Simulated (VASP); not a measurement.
# FeSb (P6_3/mmc) in VASP: further runs, part 2 of 2

VASP 6.6.1. The steps go on from the part before.

## (3) Single point, PBEsol, collinear spin, ferromagnetic start

File INCAR:

```
SYSTEM = FeSb
ALGO = Normal ; EDIFF = 1E-6
ENCUT = 520 ; GGA = PS
ISIF = 2 ; ISMEAR = 0
ISPIN = 2 ; LASPH = .True.
LCHARG = .False. ; LMAXMIX = 4
LORBIT = 11 ; LREAL = .False.
LWAVE = .False. ; MAGMOM = 1.32 1.32 0 0
NBANDS = 25 ; NELM = 150
PREC = Accurate ; SIGMA = 0.1
```

File KPOINTS:

```
k-points
0
Gamma
  12 12 8
  0 0 0
```

File POSCAR:

```
FeSb
1.0
    3.9499613261      0.0000000000      0.0000000000
   -1.9749806630      3.4207668523      0.0000000000
    0.0000000000      0.0000000000      4.9431969948
Fe Sb
2 2
Direct
    0.0000000000      0.0000000000      0.0000000000
    0.0000000000      0.0000000000      0.5000000000
    0.3333333333      0.6666666667      0.2500000000
    0.6666666667      0.3333333333      0.7500000000
```

Potentials or basis: VASP PAW PBE potentials, release 64 (Fe, Sb).

On the command line:

```console
cat potpaw_PBE.64/Fe/POTCAR potpaw_PBE.64/Sb/POTCAR > POTCAR
mpirun -np 1 vasp_std > vasp.out
```

OUTCAR:

```text
SYSTEM = FeSb
   EDIFF = 1E-6
   ENCUT = 520
   GGA = PS
   ISIF = 2
   ISMEAR = 0
   ISPIN = 2
   LASPH = .True.
   LORBIT = 11
   LREAL = .False.
   NELM = 150
   PREC = Accurate

 ion  position               nearest neighbor table
   1  0.000  0.000  0.000-   2 2.47   2 2.47   4 2.59   3 2.59   3 2.59   4 2.59   4 2.59   3 2.59

   2  0.000  0.000  0.500-   1 2.47   1 2.47   4 2.59   3 2.59   3 2.59   4 2.59   4 2.59   3 2.59

   3  0.333  0.667  0.250-   1 2.59   2 2.59   1 2.59   2 2.59   1 2.59   2 2.59   4 3.36   4 3.36
                             4 3.36   4 3.36   4 3.36   4 3.36
   4  0.667  0.333  0.750-   1 2.59   2 2.59   1 2.59   2 2.59   1 2.59   2 2.59   3 3.36   3 3.36
                             3 3.36   3 3.36   3 3.36   3 3.36

  LATTYP: Found a hexagonal cell.
 ALAT       =     3.9499613261
 C/A-ratio  =     1.2514545300

  Lattice vectors:

 A1 = (   3.9499613261,   0.0000000000,   0.0000000000)
 A2 = (  -1.9749806630,   3.4207668523,   0.0000000000)
 A3 = (   0.0000000000,   0.0000000000,   4.9431969948)

Analysis of symmetry for initial positions (statically):
=====================================================================
 Subroutine PRICEL returns:
 Original cell was already a primitive cell.

 Routine SETGRP: Setting up the symmetry group for a
 hexagonal supercell.

 Subroutine GETGRP returns: Found 24 space group operations
 (whereof 12 operations were pure point group operations)
 out of a pool of 24 trial point group operations.

The static configuration has the point symmetry D_3d.
 The point group associated with its full space group is D_6h.

Analysis of symmetry for dynamics (positions and initial velocities):
=====================================================================
 Subroutine PRICEL returns:
 Original cell was already a primitive cell.

 Routine SETGRP: Setting up the symmetry group for a
 hexagonal supercell.

 Subroutine GETGRP returns: Found 24 space group operations
 (whereof 12 operations were pure point group operations)
 out of a pool of 24 trial point group operations.

The dynamic configuration has the point symmetry D_3d.
 The point group associated with its full space group is D_6h.

Analysis of structural, dynamic, and magnetic symmetry:
=====================================================================
 Subroutine PRICEL returns:
 Original cell was already a primitive cell.

 Routine SETGRP: Setting up the symmetry group for a
 hexagonal supercell.

 Subroutine GETGRP returns: Found 24 space group operations
 (whereof 12 operations were pure point group operations)
 out of a pool of 24 trial point group operations.

The overall configuration has the point symmetry D_3d.
 The point group associated with its full space group is D_6h.

 Subroutine INISYM returns: Found 24 space group operations
 (whereof 12 operations are pure point group operations),
 and found     1 'primitive' translations

----------------------------------------------------------------------------------------

                                     Primitive cell

  volume of cell :      66.7920

  direct lattice vectors                    reciprocal lattice vectors
     3.949961326  0.000000000  0.000000000     0.253167036  0.146166056  0.000000000
    -1.974980663  3.420766852  0.000000000     0.000000000  0.292332112  0.000000000
     0.000000000  0.000000000  4.943196995     0.000000000  0.000000000  0.202298229

[... 89 lines left out ...]
   EDIFFG = 0.1E-04   stopping-criterion for IOM
   NSW    =      0    number of steps for IOM
   IBRION =     -1    ionic relax: 0-MD 1-quasi-New 2-CG
   NFREE  =      0    steps in history (QN), initial steepest desc. (CG)
   ISIF   =      2    stress and relaxation
   ISYM   =      2    0-nonsym 1-usesym 2-fastsym
   POTIM  = 0.5000    time-step for ionic-motion
   TEBEG  =    0.0;   TEEND  =   0.0 temperature during run
   PSTRESS=    0.0 pullay stress
   NELECT =      26.0000    total number of electrons
   NUPDOWN=      -1.0000    fix difference up-down
   EMIN   =  10.00;   EMAX   =-10.00  energy-range for DOS
   EFERMI =   0.00;   METHOD = LEGACY
   ISMEAR =     0;   SIGMA  =   0.10  broadening in eV -4-tet -1-fermi 0-gaus
   EFERMI_NEDOS =   21; number of points for ismear=-14 and -15
   IALGO  =     38    algorithm
   IMIX   =      4    mixing-type and parameters
     AMIX     =   0.40;   BMIX     =  1.00
     AMIX_MAG =   1.60;   BMIX_MAG =  1.00
  volume/ion in A,a.u.               =      16.70       112.68
  Fermi-wavevector in a.u.,A,eV,Ry     =   1.195339  2.258864 19.440495  1.428836
  Thomas-Fermi vector in A             =   2.331307
   LORBIT       =     11    0 simple, 1 ext, 2 COOP (PROOUT), +10 PAW based schemes
   GGA     = PS    functional components
   LHFCALC =     F    Hartree Fock is set to
   AEXX    =    0.0000 exact exchange contribution
   IVDW    =     0    specifies the selected vdW correction
   LEPSILON=     F    determine dielectric tensor
   LRPA    =     F    only Hartree local field effects (RPA)
 spin polarized calculation
 Gauss-broadening in eV      SIGMA  =   0.10
  energy-cutoff  :      520.00
  volume of cell :       66.79
 maximum number of plane-waves:      1825
 NGX is ok and might be reduce to    30
   NGX = 15   NGY = 15   NGZ = 19

 number of electron      25.9999995 magnetization       2.2326871

 Free energy of the ion-electron system (eV)
  ---------------------------------------------------
  ext. energy  EPLUGINS =         0.00000000
  ---------------------------------------------------
  free energy    TOTEN  =       -27.15652788 eV

  energy without entropy =      -27.13791656  energy(sigma->0) =      -27.14722222

 E-fermi :   8.9280     XC(G=0): -11.8251

 val. band max:        8.9226721414   @ k =   0.2500   0.0833   0.3750
 cond. band min:       8.9316200826   @ k =   0.0833   0.0833   0.0000
 fundamental gap:      0.0089479412
 Fermi energy:         8.9279970632

 spin component 1

 k-point     1 :       0.0000    0.0000    0.0000
  band No.  band energies     occupation
      1      -3.9510      1.00000
      2       1.0640      1.00000
      3       3.0005      1.00000
      4       4.9575      1.00000
      5       4.9575      1.00000
      6       5.8628      1.00000
[... 661 lines left out ...]
     24      18.4305      0.00000
     25      21.2036      0.00000

 [... further k-points ...]

 spin component 2

 k-point     1 :       0.0000    0.0000    0.0000
  band No.  band energies     occupation
      1      -3.9691      1.00000
      2       1.0133      1.00000
      3       3.0976      1.00000
      4       5.4350      1.00000
      5       5.4350      1.00000
      6       6.5395      1.00000
[... 661 lines left out ...]
     24      18.5508      0.00000
     25      21.2791      0.00000

 [... further k-points ...]

------------------------ aborting loop because EDIFF is reached ----------------------------------------

  FORCE on cell =-STRESS in cart. coord.  units (eV):
  Direction    XX          YY          ZZ          XY          YZ          ZX
  --------------------------------------------------------------------------------------
  -------------------------------------------------------------------------------------
  Total        0.0113788      0.0113788      0.0912397      0.0000000      0.0000000      0.0000000
  in kB        0.2729488      0.2729488      2.1886182      0.0000000      0.0000000      0.0000000
  external PRESSURE =       0.9115052 kB  Pullay stress =       0.0000000 kB

 VOLUME and BASIS-vectors are now :
 -----------------------------------------------------------------------------
  energy-cutoff  :      520.00
  volume of cell :       66.79
      direct lattice vectors                 reciprocal lattice vectors
     3.949961326  0.000000000  0.000000000     0.253167036  0.146166056  0.000000000
    -1.974980663  3.420766852  0.000000000     0.000000000  0.292332112  0.000000000
     0.000000000  0.000000000  4.943196995     0.000000000  0.000000000  0.202298229

 POSITION                                       TOTAL-FORCE (eV/Angst)
 -----------------------------------------------------------------------------------
      0.00000      0.00000      0.00000        -0.000000      0.000000      0.000000
      0.00000      0.00000      2.47160        -0.000000      0.000000      0.000000
     -0.00000      2.28051      1.23580         0.000000     -0.000000      0.000000
      1.97498      1.14026      3.70740         0.000000      0.000000      0.000000
 -----------------------------------------------------------------------------------
    total drift:                                0.000000      0.000000     -0.000000

  FREE ENERGIE OF THE ION-ELECTRON SYSTEM (eV)
  ---------------------------------------------------
  free  energy   TOTEN  =       -27.1565278820 eV

  energy  without entropy=      -27.1379165616  energy(sigma->0) =      -27.14722222

 total charge

# of ion       s       p       d       tot
------------------------------------------
    1        0.439   0.503   6.476   7.419
    2        0.439   0.503   6.476   7.419
    3        1.111   1.284   0.089   2.484
    4        1.111   1.284   0.089   2.484
--------------------------------------------------
tot          3.099   3.575  13.131  19.806

 magnetization (x)

# of ion       s       p       d       tot
------------------------------------------
    1        0.007   0.002   1.194   1.203
    2        0.007   0.002   1.194   1.203
    3       -0.004  -0.054  -0.003  -0.060
    4       -0.004  -0.054  -0.003  -0.060
--------------------------------------------------
tot          0.008  -0.104   2.382   2.286
```

OSZICAR:

```text
N       E                     dE             d eps       ncg     rms          rms(c)
DAV:   1     0.155554870677E+03    0.15555E+03   -0.10089E+04  9532   0.101E+03
DAV:   2    -0.202422262950E+02   -0.17580E+03   -0.16458E+03  9562   0.236E+02
DAV:   3    -0.289249380154E+02   -0.86827E+01   -0.83728E+01 12248   0.653E+01
DAV:   4    -0.291198118138E+02   -0.19487E+00   -0.19444E+00 10635   0.915E+00
DAV:   5    -0.291259859353E+02   -0.61741E-02   -0.61735E-02 12214   0.181E+00    0.161E+01
DAV:   6    -0.320314298021E+02   -0.29054E+01   -0.24950E+01 11178   0.756E+01    0.199E+01
DAV:   7    -0.272556048119E+02    0.47758E+01   -0.20732E+01 11372   0.587E+01    0.528E+00
DAV:   8    -0.271779672277E+02    0.77638E-01   -0.71544E-01 11175   0.585E+00    0.197E+00
DAV:   9    -0.271547951191E+02    0.23172E-01   -0.74752E-02 12552   0.358E+00    0.837E-01
DAV:  10    -0.271556494346E+02   -0.85432E-03   -0.38528E-03 13226   0.438E-01    0.360E-01
DAV:  11    -0.271565566261E+02   -0.90719E-03   -0.16518E-03 14112   0.526E-01    0.184E-01
DAV:  12    -0.271565303135E+02    0.26313E-04   -0.27736E-04 12675   0.118E-01    0.717E-02
DAV:  13    -0.271565289356E+02    0.13780E-05   -0.31845E-05 13355   0.562E-02    0.318E-02
DAV:  14    -0.271565280555E+02    0.88006E-06   -0.11776E-05 11960   0.248E-02    0.958E-03
DAV:  15    -0.271565278820E+02    0.17346E-06   -0.83243E-07  5522   0.860E-03
   1 F= -.27156528E+02 E0= -.27147222E+02  d E =-.186113E-01  mag=     2.2317
```

stdout:

```text
POSCAR found type information on POSCAR FeSb
 POSCAR found :  2 types and       4 ions
 scaLAPACK will be used
 -----------------------------------------------------------------------------
|                                                                             |
|                                                                             |
|     You enforced a specific xc type in the INCAR file but a different       |
|     I HOPE YOU KNOW WHAT YOU ARE DOING!                                     |
|                                                                             |
 -----------------------------------------------------------------------------

 LDA part: xc-table for (Slater+PW92), standard interpolation
 POSCAR, INCAR and KPOINTS ok, starting setup
 FFT: planning ... GRIDC
 FFT: planning ... GRID_SOFT
 FFT: planning ... GRID
 WAVECAR not read
 entering main loop
```

Run time: 2.7 min. Hardware: 1 thread of Intel Xeon 6975P-C (Granite Rapids), shared host; peak memory 0.38 GiB.

What came out:

```
Free energy                                           : -27.1565 eV
Pressure                                              : 0.1 GPa
Net moment                                            : 2.23 μB per cell
Site moments                                          : Fe +1.20; Sb -0.06 μB
Valence electrons inside the program's atomic spheres : Fe 7.42; Sb 2.48
```

Stress tensor (GPa, compression positive):
```
0.03 0.00 0.00
0.00 0.03 0.00
0.00 0.00 0.22
```

Caveat: the PAW data sets were made with another functional, which shifts forces and pressure a little; spin-orbit coupling is left out, which moves the levels of the heavy elements; only a ferromagnetic start was run, and an antiferromagnetic order may lie lower in energy.

## (4) Single point, PBEsol, collinear spin, ferromagnetic start (18.37 Å³/atom)

This run uses another cell than the first one, of 18.37 Å³/atom.

File INCAR:

```
SYSTEM = FeSb
PREC = Accurate ; ENCUT = 520
EDIFF = 1E-6 ; ISMEAR = 0
SIGMA = 0.1 ; LREAL = .FALSE.
LASPH = .TRUE. ; NELM = 150
ALGO = Normal ; ISIF = 2
LWAVE = .FALSE. ; LCHARG = .FALSE.
ISPIN = 2 ; MAGMOM = 1.32 1.32 0 0
LORBIT = 11 ; LMAXMIX = 4
GGA = PS ; NBANDS = 25
```

File KPOINTS:

```
Automatic mesh
0
G
  12 12 8
  0 0 0
```

File POSCAR:

```
FeSb
1.0
    4.0982784177      0.0000000000      0.0000000000
   -2.0491392089      3.5492132215      0.0000000000
    0.0000000000      0.0000000000      5.0510698270
Fe Sb
2 2
Direct
    0.0000000000      0.0000000000      0.0000000000
    0.0000000000      0.0000000000      0.5000000000
    0.3333333333      0.6666666667      0.2500000000
    0.6666666667      0.3333333333      0.7500000000
```

On the command line:

```console
cat potpaw_PBE.64/Fe/POTCAR potpaw_PBE.64/Sb/POTCAR > POTCAR
mpirun -np 1 vasp_std > vasp.out
```

Run time: 4.2 min. Hardware: 1 thread of Intel Xeon Platinum 8488C (Sapphire Rapids), shared host; peak memory 0.4 GiB.

Results (log left out):

```yaml
Free_energy: -26.9400 eV
Pressure: -9.2 GPa
Net_moment: 3.02 μB per cell
Site_moments: Fe +1.63; Sb -0.08 μB
Valence_electrons_inside_the_program's_atomic_spheres: Fe 7.21; Sb 2.42
```

Stress tensor (GPa, compression positive):
```
-9.29  0.00  0.00
 0.00 -9.29  0.00
 0.00  0.00 -9.08
```

Levels at points of the mesh, in eV from the Fermi level:
Spin up:
```
           k point  band 13  band 14  band 15  band 16  band 17  band 18
(0.00, 0.00, 0.00)     0.53     0.53     0.82     2.67     2.67     2.82
(0.50, 0.00, 0.00)    -1.10    -0.99    -0.94    -0.15     1.92     3.81
(0.00, 0.00, 0.50)     0.42     0.42     2.25     2.25     2.25     2.25
(0.50, 0.00, 0.50)    -1.50    -1.50     0.46     0.46     1.91     1.91
```
Spin down:
```tsv
k point	band 9	band 10	band 11	band 12	band 13	band 14
(0.00, 0.00, 0.00)	-0.33	-0.33	0.55	0.55	0.94	0.94
(0.50, 0.00, 0.00)	-2.10	-0.76	-0.41	0.04	0.12	0.87
(0.00, 0.00, 0.50)	-0.40	-0.40	-0.40	-0.40	0.67	0.67
(0.50, 0.00, 0.50)	-0.43	-0.43	-0.12	-0.12	-0.02	-0.02
```

Caveat: the cell stands under tension; the PAW data sets were made with another functional, which shifts forces and pressure a little; spin-orbit coupling is left out, which moves the levels of the heavy elements; only a ferromagnetic start was run, and an antiferromagnetic order may lie lower in energy.
